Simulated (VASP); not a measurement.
# TePtSe (P3m1) in VASP: notebook

TePtSe is run at these levels: PBEsol; tasks: single point.

Everything below comes from runs of VASP 6.6.1. Logs are shortened: lines on timing, memory, paths and dates and some standing lists are left out, and cuts for length are marked.

**1. The cell of the first run**

The structure is trigonal, space group P3m1 (No. 156). The conventional cell has a = 3.756 Å, b = 3.756 Å, c = 4.749 Å, α = 90.00°, β = 90.00°, γ = 120.00°. Within 3.5 Å of Te (site symmetry 3m) lie 3 Pt at 2.59 Å and 6 Se at 2.99 to 3.46 Å. Within 3.3 Å of Pt (site symmetry 3m) lie 3 Se at 2.51 Å and 3 Te at 2.59 Å. Within 3.3 Å of Se (site symmetry 3m) lie 3 Pt at 2.51 Å and 3 Te at 2.99 Å.

**2. Single point, PBEsol (equal strain along all axes, cell held: -4.0 %, then relaxed in part)**

INCAR reads:

```
PREC = Accurate
ENCUT = 500
EDIFF = 1E-6
ISMEAR = 0
SIGMA = 0.1
LREAL = False
LASPH = True
NELM = 120
ALGO = Normal
ISIF = 2
LWAVE = False
LCHARG = False
GGA = PS
NBANDS = 18
GGA_COMPAT = False
```

KPOINTS reads:

```
Automatic mesh
0
Gamma
  12 12 8
```

POSCAR reads:

```
TePtSe
1.0
    3.7559309224      0.0000000000      0.0000000000
   -1.8779654612      3.2527315936      0.0000000000
    0.0000000000      0.0000000000      4.7493391547
Te Pt Se
1 1 1
Direct
    0.0000000000      0.0000000000      0.2889557062
    0.3333333333      0.6666666667      0.9888737775
    0.6666666667      0.3333333333      0.7221695163
```

Potentials or basis: VASP PAW PBE potentials, release 64 (Te, Pt, Se).

Command:

```console
cat potpaw_PBE.64/Te/POTCAR potpaw_PBE.64/Pt/POTCAR potpaw_PBE.64/Se/POTCAR > POTCAR
mpirun -np 1 vasp_std > vasp.out
```

OUTCAR:

```text
PREC = Accurate
   ENCUT = 500
   EDIFF = 1E-6
   ISMEAR = 0
   LREAL = False
   LASPH = True
   NELM = 120
   ISIF = 2
   GGA = PS

 ion  position               nearest neighbor table
   1  0.000  0.000  0.289-   2 2.59   2 2.59   2 2.59   3 2.99   3 2.99   3 2.99
   2  0.333  0.667  0.989-   3 2.51   3 2.51   3 2.51   1 2.59   1 2.59   1 2.59
   3  0.667  0.333  0.722-   2 2.51   2 2.51   2 2.51   1 2.99   1 2.99   1 2.99

  LATTYP: Found a hexagonal cell.
 ALAT       =     3.7559309224
 C/A-ratio  =     1.2644905492

  Lattice vectors:

 A1 = (   3.7559309224,   0.0000000000,   0.0000000000)
 A2 = (  -1.8779654612,   3.2527315936,   0.0000000000)
 A3 = (   0.0000000000,   0.0000000000,   4.7493391547)

Analysis of symmetry for initial positions (statically):
=====================================================================
 Subroutine PRICEL returns:
 Original cell was already a primitive cell.

 Routine SETGRP: Setting up the symmetry group for a
 hexagonal supercell.

 Subroutine GETGRP returns: Found  6 space group operations
 (whereof  6 operations were pure point group operations)
 out of a pool of 24 trial point group operations.

The static configuration has the point symmetry C_3v.

Analysis of symmetry for dynamics (positions and initial velocities):
=====================================================================
 Subroutine PRICEL returns:
 Original cell was already a primitive cell.

 Routine SETGRP: Setting up the symmetry group for a
 hexagonal supercell.

 Subroutine GETGRP returns: Found  6 space group operations
 (whereof  6 operations were pure point group operations)
 out of a pool of 24 trial point group operations.

The dynamic configuration has the point symmetry C_3v.

 Subroutine INISYM returns: Found  6 space group operations
 (whereof  6 operations are pure point group operations),
 and found     1 'primitive' translations

----------------------------------------------------------------------------------------

                                     Primitive cell

  volume of cell :      58.0228

  direct lattice vectors                    reciprocal lattice vectors
     3.755930922  0.000000000  0.000000000     0.266245578  0.153716956  0.000000000
    -1.877965461  3.252731594  0.000000000     0.000000000  0.307433912  0.000000000
     0.000000000  0.000000000  4.749339155     0.000000000  0.000000000  0.210555609

  length of vectors
     3.755930922  3.755930922  4.749339155     0.307433912  0.307433912  0.210555609

  position of ions in fractional coordinates (direct lattice)
     0.000000000  0.000000000  0.288955706
     0.333333333  0.666666667  0.988873777
     0.666666667  0.333333333  0.722169516

  ion indices of the primitive-cell ions
   primitive index   ion index
                 1           1
                 2           2
                 3           3

----------------------------------------------------------------------------------------

 KPOINTS: Automatic mesh

Automatic generation of k-mesh.
 Grid dimensions read from file:
 generate k-points for:   12   12    8

 Generating k-lattice:

  Cartesian coordinates                     Fractional coordinates (reciprocal lattice)
     0.022187132  0.012809746  0.000000000     0.083333333  0.000000000  0.000000000
     0.000000000  0.025619493  0.000000000     0.000000000  0.083333333  0.000000000
     0.000000000  0.000000000  0.026319451     0.000000000  0.000000000  0.125000000

  Length of vectors
     0.025619493  0.025619493  0.026319451

  Shift w.r.t. Gamma in fractional coordinates (k-lattice)
     0.000000000  0.000000000  0.000000000

 Subroutine IBZKPT returns following result:
 ===========================================

 Found    131 irreducible k-points:

 Following reciprocal coordinates:
            Coordinates               Weight
  0.000000  0.000000  0.000000      1.000000
  0.083333  0.000000  0.000000      6.000000
  0.166667  0.000000  0.000000      6.000000
  0.250000  0.000000  0.000000      6.000000
  0.333333  0.000000  0.000000      6.000000
  0.416667  0.000000  0.000000      6.000000
[... 16 lines left out ...]
  0.166667  0.000000  0.125000      6.000000
  0.000000  0.166667  0.125000      6.000000
 [... further k-points ...]
   k-points           NKPTS =    131   k-points in BZ     NKDIM =    131   number of bands    NBANDS=     18
   number of dos      NEDOS =    301   number of ions     NIONS =      3
   total plane-waves  NPLWV =  28224
   dimension x,y,z NGX =    28 NGY =   28 NGZ =   36
   dimension x,y,z NGXF=    56 NGYF=   56 NGZF=   72
   ions per type =               1   1   1
   NGX,Y,Z   is equivalent  to a cutoff of  12.39, 12.39, 12.60 a.u.
   NGXF,Y,Z  is equivalent  to a cutoff of  24.79, 24.79, 25.20 a.u.
 SYSTEM =  unknown system
   PREC   = accura    normal or accurate (medium, high low for compatibility)
   ISTART =      0    job   : 0-new  1-cont  2-samecut
[... 27 lines left out ...]
     AMIX_MAG =   1.60;   BMIX_MAG =  1.00
  volume/ion in A,a.u.               =      19.34       130.52
  Fermi-wavevector in a.u.,A,eV,Ry     =   1.184903  2.239142 19.102507  1.403995
  Thomas-Fermi vector in A             =   2.321108
   LORBIT       =      0    0 simple, 1 ext, 2 COOP (PROOUT), +10 PAW based schemes
   GGA     = PS    functional components
   LHFCALC =     F    Hartree Fock is set to
   AEXX    =    0.0000 exact exchange contribution
   IVDW    =     0    specifies the selected vdW correction
   LEPSILON=     F    determine dielectric tensor
   LRPA    =     F    only Hartree local field effects (RPA)
 non-spin polarized calculation
 Gauss-broadening in eV      SIGMA  =   0.10
  energy-cutoff  :      500.00
  volume of cell :       58.02
 maximum number of plane-waves:      1491
   NGX = 13   NGY = 13   NGZ = 17

 number of electron      22.0000000 magnetization

 Free energy of the ion-electron system (eV)
  ---------------------------------------------------
  ext. energy  EPLUGINS =         0.00000000
  ---------------------------------------------------
  free energy    TOTEN  =       -15.27681934 eV

  energy without entropy =      -15.27009865  energy(sigma->0) =      -15.27345899

 E-fermi :   9.6966     XC(G=0): -11.5268

 val. band max:        9.6954615949   @ k =   0.3333   0.2500   0.1250
 cond. band min:       9.7085043934   @ k =   0.5000   0.0000   0.5000
 fundamental gap:      0.0130427986
 Fermi energy:         9.6965885814

 k-point     1 :       0.0000    0.0000    0.0000
  band No.  band energies     occupation
      1      -6.4278      2.00000
      2      -1.9458      2.00000
      3       1.7168      2.00000
      4       3.1943      2.00000
      5       3.1943      2.00000
      6       5.4947      2.00000
[... 10 lines left out ...]
     17      16.2064      0.00000
     18      19.6411      0.00000

 k-point     2 :       0.0833    0.0000    0.0000
  band No.  band energies     occupation
      1      -6.3458      2.00000
      2      -2.0032      2.00000
      3       1.8210      2.00000
      4       3.2421      2.00000
      5       3.2775      2.00000
      6       5.4067      2.00000
[... 10 lines left out ...]
     17      16.4111      0.00000
     18      19.1575      0.00000

 k-point     3 :       0.1667    0.0000    0.0000
  band No.  band energies     occupation
      1      -6.1070      2.00000
      2      -2.1576      2.00000
      3       2.1236      2.00000
      4       3.3770      2.00000
      5       3.4906      2.00000
      6       5.0611      2.00000
[... 10 lines left out ...]
     17      16.9138      0.00000
     18      17.9757      0.00000

 k-point     4 :       0.2500    0.0000    0.0000
  band No.  band energies     occupation
      1      -5.7364      2.00000
      2      -2.3706      2.00000
      3       2.5943      2.00000
      4       3.5697      2.00000
      5       3.5712      2.00000
      6       4.4875      2.00000
[... 375 lines left out ...]
      4       3.3042      2.00000
      5       3.3114      2.00000
      6       5.3996      2.00000
[... 10 lines left out ...]
     17      16.3354      0.00000
     18      18.4180      0.00000

 k-point    23 :       0.1667    0.0000    0.1250
  band No.  band energies     occupation
      1      -6.0304      2.00000
      2      -2.3790      2.00000
      3       2.1767      2.00000
      4       3.3116      2.00000
      5       3.7748      2.00000
      6       4.7940      2.00000
[... 10 lines left out ...]
     17      17.6538      0.00000
     18      18.0449      0.00000

 k-point    24 :       0.0000    0.1667    0.1250
  band No.  band energies     occupation
      1      -6.0225      2.00000
      2      -2.4354      2.00000
      3       2.3210      2.00000
      4       3.4774      2.00000
      5       3.5796      2.00000
      6       5.1819      2.00000
[... 10 lines left out ...]
     17      16.8226      0.00000
     18      17.1912      0.00000

 [... further k-points ...]

------------------------ aborting loop because EDIFF is reached ----------------------------------------

  FORCE on cell =-STRESS in cart. coord.  units (eV):
  Direction    XX          YY          ZZ          XY          YZ          ZX
  --------------------------------------------------------------------------------------
  -------------------------------------------------------------------------------------
  Total        5.5745972      5.5745972      3.9143599      0.0000000      0.0000000      0.0000000
  in kB      153.9306373    153.9306373    108.0867163      0.0000000      0.0000000      0.0000000
  external PRESSURE =     138.6493303 kB  Pullay stress =       0.0000000 kB

 VOLUME and BASIS-vectors are now :
 -----------------------------------------------------------------------------
  energy-cutoff  :      500.00
  volume of cell :       58.02
      direct lattice vectors                 reciprocal lattice vectors
     3.755930922  0.000000000  0.000000000     0.266245578  0.153716956  0.000000000
    -1.877965461  3.252731594  0.000000000     0.000000000  0.307433912  0.000000000
     0.000000000  0.000000000  4.749339155     0.000000000  0.000000000  0.210555609

 POSITION                                       TOTAL-FORCE (eV/Angst)
 -----------------------------------------------------------------------------------
      0.00000      0.00000      1.37235        -0.000000      0.000000      0.004962
     -0.00000      2.16849      4.69650         0.000000      0.000000      0.013971
      1.87797      1.08424      3.42983         0.000000      0.000000     -0.018933
 -----------------------------------------------------------------------------------
    total drift:                                0.000000     -0.000000      0.000623

  FREE ENERGIE OF THE ION-ELECTRON SYSTEM (eV)
  ---------------------------------------------------
  free  energy   TOTEN  =       -15.2768193350 eV

  energy  without entropy=      -15.2700986532  energy(sigma->0) =      -15.27345899
```

Run time: 2.8 min. Hardware: 1 thread of Intel Xeon 8259CL, shared host; peak memory 0.29 GiB.

Results:

| Property | Result |
| --- | --- |
| Free energy | -15.2768 eV |
| Pressure | 13.9 GPa |
| Largest force | 0.019 eV/Å |
| Band gap on the k mesh | zero (bands 11 and 12 overlap by 1.17 eV) |

Forces in eV/Å, atoms in the order of the input:
```
Te   0.000  0.000  0.005
Pt   0.000  0.000  0.014
Se   0.000  0.000 -0.019
```

Caveat: the cell differs from its parent crystal (equal strain along all axes, cell held: -4.0 %, then relaxed in part); the cell stands under pressure; the PAW data sets were made with another functional, which shifts forces and pressure a little; spin-orbit coupling is left out, which moves the levels of the heavy elements.

**3. Single point, PBEsol (equal strain along all axes, cell held: -2.0 %, then relaxed in part)**

INCAR reads:

```
  PREC = Accurate
  ENCUT = 500
  EDIFF = 1E-6
  ISMEAR = 0
  SIGMA = 0.1
  LREAL = False
  LASPH = True
  NELM = 120
  ALGO = Normal
  ISIF = 2
  LWAVE = False
  LCHARG = False
  GGA = PS
  NBANDS = 18
  GGA_COMPAT = False
```

KPOINTS is that of step 2.

POSCAR reads:

```
TePtSe
1.0
    3.8341794832      0.0000000000      0.0000000000
   -1.9170897416      3.3204968352      0.0000000000
    0.0000000000      0.0000000000      4.8482837204
Te Pt Se
1 1 1
Direct
    0.0000000000      0.0000000000      0.2795816337
    0.3333333333      0.6666666667      0.9896072392
    0.6666666667      0.3333333333      0.7308101271
```

Potentials or basis: VASP PAW PBE potentials, release 64 (Te, Pt, Se).

Command:

```console
cat potpaw_PBE.64/Te/POTCAR potpaw_PBE.64/Pt/POTCAR potpaw_PBE.64/Se/POTCAR > POTCAR
mpirun -np 1 vasp_std > vasp.out
```

Wall time 2.8 min (1 thread of Intel Xeon 8259CL, shared host); peak memory 0.3 GiB.

The run converged. Its results:

| Item | Value |
| --- | --- |
| Free energy | -15.4968 eV |
| Pressure | 5.7 GPa |
| Largest force | 0.018 eV/Å |
| Band gap on the k mesh | zero (bands 11 and 12 overlap by 1.30 eV) |

Forces on the atoms (eV/Å):
```
Te   0.000  0.000  0.005
Pt   0.000  0.000  0.013
Se   0.000  0.000 -0.018
```

Stress tensor (GPa, compression positive):
```
6.52 0.00 0.00
0.00 6.52 0.00
0.00 0.00 4.10
```

Levels at points of the mesh, in eV from the Fermi level:
| k point | band 7 | band 8 | band 9 | band 10 | band 11 | band 12 | band 13 | band 14 | band 15 | band 16 |
| --- | --- | --- | --- | --- | --- | --- | --- | --- | --- | --- |
| (0.00, 0.00, 0.00) | -3.95 | -2.76 | -0.76 | -0.76 | 0.94 | 0.94 | 1.32 | 2.54 | 4.79 | 6.53 |
| (0.50, 0.00, 0.00) | -3.91 | -3.77 | -3.47 | -3.27 | -2.99 | 0.22 | 2.84 | 4.66 | 5.79 | 6.04 |
| (0.00, 0.00, 0.50) | -4.01 | -2.90 | -1.68 | -1.68 | -1.49 | 2.57 | 2.57 | 4.63 | 5.72 | 5.72 |
| (0.50, 0.00, 0.50) | -3.56 | -3.52 | -3.27 | -2.39 | -0.92 | 0.28 | 1.59 | 4.45 | 4.83 | 7.10 |

Caveat: the cell differs from its parent crystal (equal strain along all axes, cell held: -2.0 %, then relaxed in part); the cell stands under pressure; the PAW data sets were made with another functional, which shifts forces and pressure a little; spin-orbit coupling is left out, which moves the levels of the heavy elements.

**4. Single point, PBEsol (equal strain along all axes, cell held: +2.0 %, then relaxed in part)**

INCAR reads:

```
PREC = Accurate ; ENCUT = 500
EDIFF = 1E-6 ; ISMEAR = 0
SIGMA = 0.1 ; LREAL = F
LASPH = T ; NELM = 120
ALGO = Normal ; ISIF = 2
LWAVE = F ; LCHARG = F
GGA = PS ; NBANDS = 18
GGA_COMPAT = F
```

KPOINTS is that of step 3.

POSCAR reads:

```
TePtSe
1.0
    3.9906766050      0.0000000000      0.0000000000
   -1.9953383025      3.4560273182      0.0000000000
    0.0000000000      0.0000000000      5.0461728519
Te Pt Se
1 1 1
Direct
    0.0000000000      0.0000000000      0.2577564595
    0.3333333333      0.6666666667      0.9913925527
    0.6666666667      0.3333333333      0.7508499878
```

Command:

```console
cat potpaw_PBE.64/Te/POTCAR potpaw_PBE.64/Pt/POTCAR potpaw_PBE.64/Se/POTCAR > POTCAR
mpirun -np 1 vasp_std > vasp.out
```

Wall time 3.8 min (1 thread of Intel Xeon 8259CL, shared host); peak memory 0.32 GiB.

The run converged. Its results:

| Quantity | Value |
| --- | --- |
| Free energy | -15.5064 eV |
| Pressure | -3.9 GPa |
| Largest force | 0.007 eV/Å |
| Band gap on the k mesh | zero (bands 11 and 12 overlap by 1.35 eV) |

Forces in eV/Å, atoms in the order of the input:
```
Te   0.000  0.000  0.003
Pt   0.000  0.000  0.004
Se   0.000  0.000 -0.007
```

Stress tensor (GPa, compression positive):
```
-4.78  0.00  0.00
 0.00 -4.78  0.00
 0.00  0.00 -2.26
```

Levels at points of the mesh, in eV from the Fermi level:
```csv
k point,band 7,band 8,band 9,band 10,band 11,band 12,band 13,band 14,band 15,band 16
"(0.00, 0.00, 0.00)",-3.59,-2.34,-0.82,-0.82,1.00,1.19,1.19,2.71,4.06,6.39
"(0.50, 0.00, 0.00)",-3.51,-3.38,-3.26,-3.14,-2.70,0.39,2.40,4.03,5.68,6.32
"(0.00, 0.00, 0.50)",-3.64,-2.54,-1.49,-1.37,-1.37,2.21,2.21,4.52,5.59,5.59
"(0.50, 0.00, 0.50)",-3.33,-3.22,-2.98,-2.58,-0.83,0.71,1.18,4.28,4.62,7.22
```

Caveat: the cell differs from its parent crystal (equal strain along all axes, cell held: +2.0 %, then relaxed in part); the cell stands under tension; the PAW data sets were made with another functional, which shifts forces and pressure a little; spin-orbit coupling is left out, which moves the levels of the heavy elements.

**5. Single point, PBEsol (equal strain along all axes, cell held: +4.0 %, then relaxed in part)**

INCAR reads:

```
SYSTEM = TePtSe
PREC     = Accurate       ! precision mode
ENCUT    = 500            ! plane-wave cutoff, eV
EDIFF    = 1E-6           ! SCF threshold, eV
ISMEAR   = 0              ! smearing method
SIGMA    = 0.1            ! smearing width, eV
LREAL    = .FALSE.        ! projectors in reciprocal space
LASPH    = .TRUE.         ! aspherical terms in the spheres
NELM     = 120            ! most SCF steps
ALGO     = Normal         ! electronic algorithm
ISIF     = 2              ! what is computed and relaxed
LWAVE    = .FALSE.        ! write WAVECAR
LCHARG   = .FALSE.        ! write CHGCAR
GGA      = PS             ! functional
NBANDS   = 18             ! bands
GGA_COMPAT= .FALSE.
```

KPOINTS reads:

```
regular mesh
0
G
  12 12 8
  0 0 0
```

POSCAR reads:

```
TePtSe
1.0
    4.0689251659      0.0000000000      0.0000000000
   -2.0344625829      3.5237925598      0.0000000000
    0.0000000000      0.0000000000      5.1451174176
Te Pt Se
1 1 1
Direct
    0.0000000000      0.0000000000      0.2456637865
    0.3333333333      0.6666666667      0.9924314127
    0.6666666667      0.3333333333      0.7619038008
```

Command:

```console
cat potpaw_PBE.64/Te/POTCAR potpaw_PBE.64/Pt/POTCAR potpaw_PBE.64/Se/POTCAR > POTCAR
mpirun -np 1 vasp_std > vasp.out
```

Wall time 4 min (1 thread of Intel Xeon 8259CL, shared host); peak memory 0.33 GiB.

Results (log left out):

```
Free energy            : -15.3673 eV
Pressure               : -6.5 GPa
Band gap on the k mesh : zero (bands 11 and 12 overlap by 1.01 eV)
```

Forces in eV/Å, atoms in the order of the input:
```
Te   0.000  0.000 -0.001
Pt   0.000  0.000 -0.001
Se   0.000  0.000  0.002
```

Stress tensor (GPa, compression positive):
```
-8.17  0.00  0.00
 0.00 -8.17  0.00
 0.00  0.00 -3.23
```

Levels at points of the mesh, in eV from the Fermi level:
```tsv
k point	band 9	band 10	band 11	band 12	band 13	band 14
(0.00, 0.00, 0.00)	-0.89	-0.89	0.72	1.24	1.24	2.83
(0.50, 0.00, 0.00)	-3.20	-2.93	-2.58	0.46	2.22	3.71
(0.00, 0.00, 0.50)	-1.48	-1.30	-1.30	2.01	2.01	4.48
(0.50, 0.00, 0.50)	-2.83	-2.72	-0.82	0.88	0.99	4.09
```

Caveat: the cell differs from its parent crystal (equal strain along all axes, cell held: +4.0 %, then relaxed in part); the cell stands under tension; the PAW data sets were made with another functional, which shifts forces and pressure a little; spin-orbit coupling is left out, which moves the levels of the heavy elements.

**6. The runs side by side**

```csv
cell,gap on the mesh (eV),pressure (GPa),largest force (eV/Å)
"a = 3.756, b = 3.756, c = 4.749 Å, angles 90.0, 90.0, 120.0°, 3 atoms, atomic positions A",none,13.9,0.02
"a = 3.834, b = 3.834, c = 4.848 Å, angles 90.0, 90.0, 120.0°, 3 atoms, atomic positions B",none,5.7,0.02
"a = 3.991, b = 3.991, c = 5.046 Å, angles 90.0, 90.0, 120.0°, 3 atoms, atomic positions C",none,-3.9,0.01
"a = 4.069, b = 4.069, c = 5.145 Å, angles 90.0, 90.0, 120.0°, 3 atoms, atomic positions D",none,-6.5,-
```

Alike in all rows: task single point; level PBEsol; potentials or basis VASP PAW PBE potentials, release 64 (Te, Pt, Se); no spin polarisation; k mesh 12 × 12 × 8; cutoff (eV) 500; smearing gaussian 0.1 eV.

Caveats: the PAW data sets were made with another functional, which shifts forces and pressure a little; spin-orbit coupling is left out, which moves the levels of the heavy elements; the cell stands under pressure (at least some runs); the cell stands under tension (at least some runs).

Total energies depend on the potentials used, so only differences within one code and one set of settings carry meaning.

The gap in the log of VASP goes by the Fermi energy; the results here count the filled bands.